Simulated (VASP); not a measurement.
# LiBH4 (I-4m2) in VASP: a series of runs

The runs below take LiBH4 through single point, with r2SCAN+D3(BJ).

All numbers are computed with VASP 6.6.1; they aren't measurements. Logs are shortened: lines on timing, memory, paths and dates and some standing lists are left out, and cuts for length are marked.

### 1 The cell of the first run

Symmetry: I-4m2, No. 119, tetragonal system. The conventional cell has a = 4.092 Å, b = 4.092 Å, c = 5.561 Å, α = 90.00°, β = 90.00°, γ = 90.00°. Within 3.1 Å of Li (site symmetry -4m2) lie 12 H at 2.33 to 2.39 Å and 6 B at 2.78 to 2.89 Å. Within 1.6 Å of B (site symmetry -4m2) lie 4 H at 1.22 Å. H (site symmetry m) has 1 B at 1.22 Å within 1.6 Å.

### 2 Single point, r2SCAN+D3(BJ)

POSCAR

```
LiBH4
1.0
    0.0000000000      2.8933899200      2.7806733682
    2.8933899200      0.0000000000      2.7806733682
    2.8933899200      2.8933899200      0.0000000000
Li B H
1 1 4
Direct
    0.0000000000      0.0000000000      0.0000000000
    0.5000000000      0.5000000000      0.5000000000
    0.3767870000      0.3767870000      0.3767870000
    0.8696400000      0.3767870000      0.3767870000
    0.3767870000      0.3767870000      0.8696400000
    0.3767870000      0.8696400000      0.3767870000
```

INCAR.step1

```
  PREC = Accurate
  ENCUT = 520
  ISMEAR = -1
  SIGMA = 0.02
  LREAL = False
  LASPH = True
  NELM = 80
  NBANDS = 14
  GGA = PE
  ALGO = Normal
  EDIFF = 1E-4
  LWAVE = True
  LCHARG = False
```

INCAR.step2

```
  PREC = Accurate
  ENCUT = 520
  EDIFF = 1E-7
  ISMEAR = -1
  SIGMA = 0.02
  LREAL = False
  LASPH = True
  NELM = 80
  ALGO = Normal
  ISIF = 2
  LWAVE = False
  LCHARG = False
  METAGGA = R2SCAN
  LMIXTAU = True
  IVDW = 12
  VDW_S6 = 1.0
  VDW_S8 = 0.78981345
  VDW_A1 = 0.49484001
  VDW_A2 = 5.73083694
  NBANDS = 14
  ISTART = 1
```

KPOINTS

```
regular mesh
0
Gamma
  6 6 6
```

Potentials or basis: VASP PAW PBE potentials, release 64 (Li_sv, B, H).

On the command line:

```bash
> cat potpaw_PBE.64/Li_sv/POTCAR potpaw_PBE.64/B/POTCAR potpaw_PBE.64/H/POTCAR > POTCAR
> cp INCAR.step1 INCAR
> mpirun -np 1 vasp_std > vasp.out
> cp INCAR.step2 INCAR
> mpirun -np 1 vasp_std > vasp.out
```

OUTCAR:

```text
PREC = Accurate
   ENCUT = 520
   EDIFF = 1E-7
   ISMEAR = -1
   LREAL = False
   LASPH = True
   NELM = 80
   ISIF = 2
   METAGGA = R2SCAN
   IVDW = 12
   ISTART = 1
 IVDW          = 12

 ion  position               nearest neighbor table
   1  0.000  0.000  0.000-
   2  0.500  0.500  0.500-   3 1.22   4 1.22   6 1.22   5 1.22
   3  0.377  0.377  0.377-   2 1.22
   4  0.870  0.377  0.377-   2 1.22
   5  0.377  0.377  0.870-   2 1.22
   6  0.377  0.870  0.377-   2 1.22

  LATTYP: Found a body centered tetragonal cell.
 ALAT       =     4.0918712661
 C/A-ratio  =     1.3591206504

  Lattice vectors:

 A1 = (   0.0000000000,  -2.8933899200,  -2.7806733682)
 A2 = (   0.0000000000,   2.8933899200,  -2.7806733682)
 A3 = (   2.8933899200,   0.0000000000,   2.7806733682)

Analysis of symmetry for initial positions (statically):
=====================================================================
 Subroutine PRICEL returns:
 Original cell was already a primitive cell.

 Routine SETGRP: Setting up the symmetry group for a
 body centered tetragonal supercell.

 Subroutine GETGRP returns: Found  8 space group operations
 (whereof  8 operations were pure point group operations)
 out of a pool of 16 trial point group operations.

The static configuration has the point symmetry D_2d.

Analysis of symmetry for dynamics (positions and initial velocities):
=====================================================================
 Subroutine PRICEL returns:
 Original cell was already a primitive cell.

 Routine SETGRP: Setting up the symmetry group for a
 body centered tetragonal supercell.

 Subroutine GETGRP returns: Found  8 space group operations
 (whereof  8 operations were pure point group operations)
 out of a pool of 16 trial point group operations.

The dynamic configuration has the point symmetry D_2d.

 Subroutine INISYM returns: Found  8 space group operations
 (whereof  8 operations are pure point group operations),
 and found     1 'primitive' translations

----------------------------------------------------------------------------------------

                                     Primitive cell

  volume of cell :      46.5580

  direct lattice vectors                    reciprocal lattice vectors
     0.000000000  2.893389920  2.780673368    -0.172807680  0.172807680  0.179812561
     2.893389920  0.000000000  2.780673368     0.172807680 -0.172807680  0.179812561
     2.893389920  2.893389920  0.000000000     0.172807680  0.172807680 -0.179812561

[... 107 lines left out ...]
   EFERMI_NEDOS =   21; number of points for ismear=-14 and -15
   IALGO  =     38    algorithm
   IMIX   =      4    mixing-type and parameters
     AMIX     =   0.40;   BMIX     =  1.00
     AMIX_MAG =   1.60;   BMIX_MAG =  1.00
  volume/ion in A,a.u.               =       7.76        52.36
  Fermi-wavevector in a.u.,A,eV,Ry     =   0.980416  1.852717 13.078120  0.961215
  Thomas-Fermi vector in A             =   2.111344
   LORBIT       =      0    0 simple, 1 ext, 2 COOP (PROOUT), +10 PAW based schemes
   METAGGA = R2SCAN    functional components
   LHFCALC =     F    Hartree Fock is set to
   AEXX    =    0.0000 exact exchange contribution
   IVDW    =    12    specifies the selected vdW correction
   LEPSILON=     F    determine dielectric tensor
   LRPA    =     F    only Hartree local field effects (RPA)
 non-spin polarized calculation
  energy-cutoff  :      520.00
  volume of cell :       46.56
 maximum number of plane-waves:      1273
 NGX is ok and might be reduce to    30
   NGX = 15   NGY = 15   NGZ = 15

 number of electron       9.9999993 magnetization

 Free energy of the ion-electron system (eV)
  ---------------------------------------------------
  ext. energy  EPLUGINS =         0.00000000
  ---------------------------------------------------
  free energy    TOTEN  =       -25.40397211 eV

  energy without entropy =      -25.40397211  energy(sigma->0) =      -25.40397211

 E-fermi :  -1.8451     XC(G=0):  -8.4216

 val. band max:       -2.3136730951   @ k =   0.0000   0.0000   0.0000
 cond. band min:       4.0262402941   @ k =   0.5000   0.5000   0.0000
 fundamental gap:      6.3399133892
 Fermi energy:        -1.8450977337

 k-point     1 :       0.0000    0.0000    0.0000
  band No.  band energies     occupation
      1     -48.1074      2.00000
      2     -10.6080      2.00000
      3      -2.5634      2.00000
      4      -2.5633      2.00000
      5      -2.3137      2.00000
      6       5.6798      0.00000
      7       7.0803      0.00000
      8       7.1062      0.00000
      9       7.1062      0.00000
     10       9.1639      0.00000
     11      10.9383      0.00000
     12      10.9385      0.00000
     13      11.6657      0.00000
     14      12.2841      0.00000
[... 377 lines left out ...]
      1     -48.1068      2.00000
      2      -8.9394      2.00000
      3      -5.7465      2.00000
      4      -3.5441      2.00000
      5      -3.2136      2.00000
      6       4.8320      0.00000
      7       6.1350      0.00000
      8       8.2113      0.00000
      9       9.0692      0.00000
     10      10.3705      0.00000
     11      12.6320      0.00000
     12      13.6322      0.00000
     13      15.5927      0.00000
     14      16.3910      0.00000

 [... further k-points ...]

------------------------ aborting loop because EDIFF is reached ----------------------------------------

 Edisp (eV)   -0.24486

 E8    (eV) :    -0.0542

  FORCE on cell =-STRESS in cart. coord.  units (eV):
  Direction    XX          YY          ZZ          XY          YZ          ZX
  --------------------------------------------------------------------------------------
  -------------------------------------------------------------------------------------
  Total      -0.68629    -0.68629    -0.32111     0.00000     0.00000     0.00000
  in kB     -23.61688   -23.61688   -11.05031     0.00000     0.00000     0.00000
  external pressure =      -19.43 kB  Pullay stress =        0.00 kB

 VOLUME and BASIS-vectors are now :
 -----------------------------------------------------------------------------
  energy-cutoff  :      520.00
  volume of cell :       46.56
      direct lattice vectors                 reciprocal lattice vectors
     0.000000000  2.893389920  2.780673368    -0.172807680  0.172807680  0.179812561
     2.893389920  0.000000000  2.780673368     0.172807680 -0.172807680  0.179812561
     2.893389920  2.893389920  0.000000000     0.172807680  0.172807680 -0.179812561

 POSITION                                       TOTAL-FORCE (eV/Angst)
 -----------------------------------------------------------------------------------
      0.00000      0.00000      0.00000         0.000000      0.000000     -0.000000
      2.89339      2.89339      2.78067        -0.000000     -0.000000     -0.000000
      2.18038      2.18038      2.09544         0.148611      0.148611      0.011462
      2.18038      3.60640      3.46591         0.148611     -0.148611     -0.011462
      3.60640      3.60640      2.09544        -0.148611     -0.148611      0.011462
      3.60640      2.18038      3.46591        -0.148611      0.148611     -0.011462
 -----------------------------------------------------------------------------------
    total drift:                               -0.000311     -0.000311     -0.000302

  FREE ENERGIE OF THE ION-ELECTRON SYSTEM (eV)
  ---------------------------------------------------
  free  energy   TOTEN  =       -25.6488271974 eV

  energy  without entropy=      -25.6488271974  energy(sigma->0) =      -25.64882720
```

OSZICAR.step1:

```text
N       E                     dE             d eps       ncg     rms          rms(c)
DAV:   1     0.682087754885E+01    0.68209E+01   -0.36531E+03   840   0.623E+02
DAV:   2    -0.245862698335E+02   -0.31407E+02   -0.30218E+02  1098   0.125E+02
DAV:   3    -0.262355471057E+02   -0.16493E+01   -0.16440E+01  1304   0.238E+01
DAV:   4    -0.262727493190E+02   -0.37202E-01   -0.37199E-01  1032   0.322E+00
DAV:   5    -0.262730541753E+02   -0.30486E-03   -0.30486E-03  1240   0.296E-01    0.760E+00
DAV:   6    -0.242392169838E+02    0.20338E+01   -0.24708E+00  1002   0.658E+00    0.394E+00
DAV:   7    -0.237860160343E+02    0.45320E+00   -0.10496E+00  1100   0.433E+00    0.124E+00
DAV:   8    -0.237679686331E+02    0.18047E-01   -0.80404E-02  1152   0.169E+00    0.205E-01
DAV:   9    -0.237721288503E+02   -0.41602E-02   -0.97507E-03  1160   0.560E-01    0.135E-01
DAV:  10    -0.237722083057E+02   -0.79455E-04   -0.12352E-03  1020   0.158E-01    0.261E-02
DAV:  11    -0.237722687959E+02   -0.60490E-04   -0.11036E-04  1038   0.625E-02
   1 F= -.23772269E+02 E0= -.23772269E+02  d E =-.285216E-14
```

Wall time 51 s (1 thread of AMD EPYC 9R45 (Zen 5), shared host); peak memory 0.15 GiB.

Results:

| Quantity | Value |
| --- | --- |
| Free energy | -25.6488 eV |
| Largest force | 0.210 eV/Å |
| Band gap on the k mesh | 6.34 eV, indirect (least direct gap 6.88 eV) |
| Dispersion energy per atom | -0.041 eV |

Forces on the atoms (eV/Å):
```
Li   0.000  0.000  0.000
B    0.000  0.000  0.000
H    0.149  0.149  0.011
H    0.149 -0.149 -0.011
H   -0.149 -0.149  0.011
H   -0.149  0.149 -0.011
```

Caveat: the cutoff is under 1.25 times the usual one of these potentials, so pressure, stress and relaxed cells hold a basis-set (Pulay) error; the PAW data sets were made with another functional, which shifts forces and pressure a little.

### 3 Single point, r2SCAN+D3(BJ)

POSCAR: that of step 2 with these lines changed.

```diff
@@ -2,5 +2,5 @@
 1.0
-    0.0000000000      2.8933899200      2.7806733682
-    2.8933899200      0.0000000000      2.7806733682
-    2.8933899200      2.8933899200      0.0000000000
+    0.0000000000      2.9124253800      2.7444434833
+    2.9124253800      0.0000000000      2.7444434833
+    2.9124253800      2.9124253800      0.0000000000
 Li B H
```

INCAR.step1

```
SYSTEM = LiBH4
PREC     = Accurate       ! precision mode
ENCUT    = 520            ! plane-wave cutoff, eV
ISMEAR   = -1             ! smearing method
SIGMA    = 0.02           ! smearing width, eV
LREAL    = .False.        ! projectors in reciprocal space
LASPH    = .True.         ! aspherical terms in the spheres
NELM     = 60             ! most SCF steps
NBANDS   = 14             ! bands
GGA      = PE             ! functional
ALGO     = Normal         ! electronic algorithm
EDIFF    = 1E-4           ! SCF threshold, eV
LWAVE    = .True.         ! write WAVECAR
LCHARG   = .False.        ! write CHGCAR
```

INCAR.step2

```
SYSTEM = LiBH4
PREC     = Accurate       ! precision mode
ENCUT    = 520            ! plane-wave cutoff, eV
EDIFF    = 1E-6           ! SCF threshold, eV
ISMEAR   = -1             ! smearing method
SIGMA    = 0.02           ! smearing width, eV
LREAL    = .False.        ! projectors in reciprocal space
LASPH    = .True.         ! aspherical terms in the spheres
NELM     = 60             ! most SCF steps
ALGO     = Normal         ! electronic algorithm
ISIF     = 2              ! what is computed and relaxed
LWAVE    = .False.        ! write WAVECAR
LCHARG   = .False.        ! write CHGCAR
METAGGA  = R2SCAN         ! meta-GGA
LMIXTAU  = .True.       
IVDW     = 12             ! dispersion correction
VDW_S6   = 1.0          
VDW_S8   = 0.78981345   
VDW_A1   = 0.49484001   
VDW_A2   = 5.73083694   
NBANDS   = 14             ! bands
ISTART   = 1
```

KPOINTS

```
Automatic mesh
0
Gamma
  6 6 6
  0 0 0
```

Potentials or basis: VASP PAW PBE potentials, release 64 (Li_sv, B, H).

On the command line:

```bash
> cat potpaw_PBE.64/Li_sv/POTCAR potpaw_PBE.64/B/POTCAR potpaw_PBE.64/H/POTCAR > POTCAR
> cp INCAR.step1 INCAR
> mpirun -np 1 vasp_std > vasp.out
> cp INCAR.step2 INCAR
> mpirun -np 1 vasp_std > vasp.out
```

It took 48 s on 1 thread of AMD EPYC 9R45 (Zen 5), shared host; peak memory 0.15 GiB.

It converged, with:

```yaml
Free_energy: -25.6429 eV
Largest_force: 0.252 eV/Å
Band_gap_on_the_k_mesh: 6.17 eV, indirect (least direct gap 6.79 eV)
Dispersion_energy_per_atom: -0.041 eV
```

Forces in eV/Å, atoms in the order of the input:
```
Li   0.000  0.000  0.000
B    0.000  0.000  0.000
H    0.177  0.177 -0.028
H    0.177 -0.177  0.028
H   -0.177 -0.177 -0.028
H   -0.177  0.177  0.028
```

Levels at points of the mesh, in eV from the valence-band top:
| k point | band 1 | band 2 | band 3 | band 4 | band 5 | band 6 | band 7 | band 8 | band 9 | band 10 |
| --- | --- | --- | --- | --- | --- | --- | --- | --- | --- | --- |
| (0.00, 0.00, 0.00) | -45.86 | -8.37 | -0.36 | -0.36 | 0.00 | 7.91 | 9.32 | 9.36 | 9.36 | 11.41 |
| (0.50, 0.00, 0.00) | -45.86 | -7.12 | -3.35 | -0.75 | -0.35 | 6.45 | 8.72 | 9.31 | 11.89 | 13.27 |
| (0.50, 0.50, 0.00) | -45.86 | -6.33 | -3.61 | -1.43 | -1.43 | 6.17 | 7.63 | 12.06 | 12.06 | 12.52 |
| (0.50, 0.00, 0.50) | -45.86 | -6.51 | -3.89 | -1.08 | -1.08 | 6.62 | 7.84 | 11.75 | 11.94 | 12.59 |

Caveat: the cutoff is under 1.25 times the usual one of these potentials, so pressure, stress and relaxed cells hold a basis-set (Pulay) error; the PAW data sets were made with another functional, which shifts forces and pressure a little. A k mesh can miss the band edges.
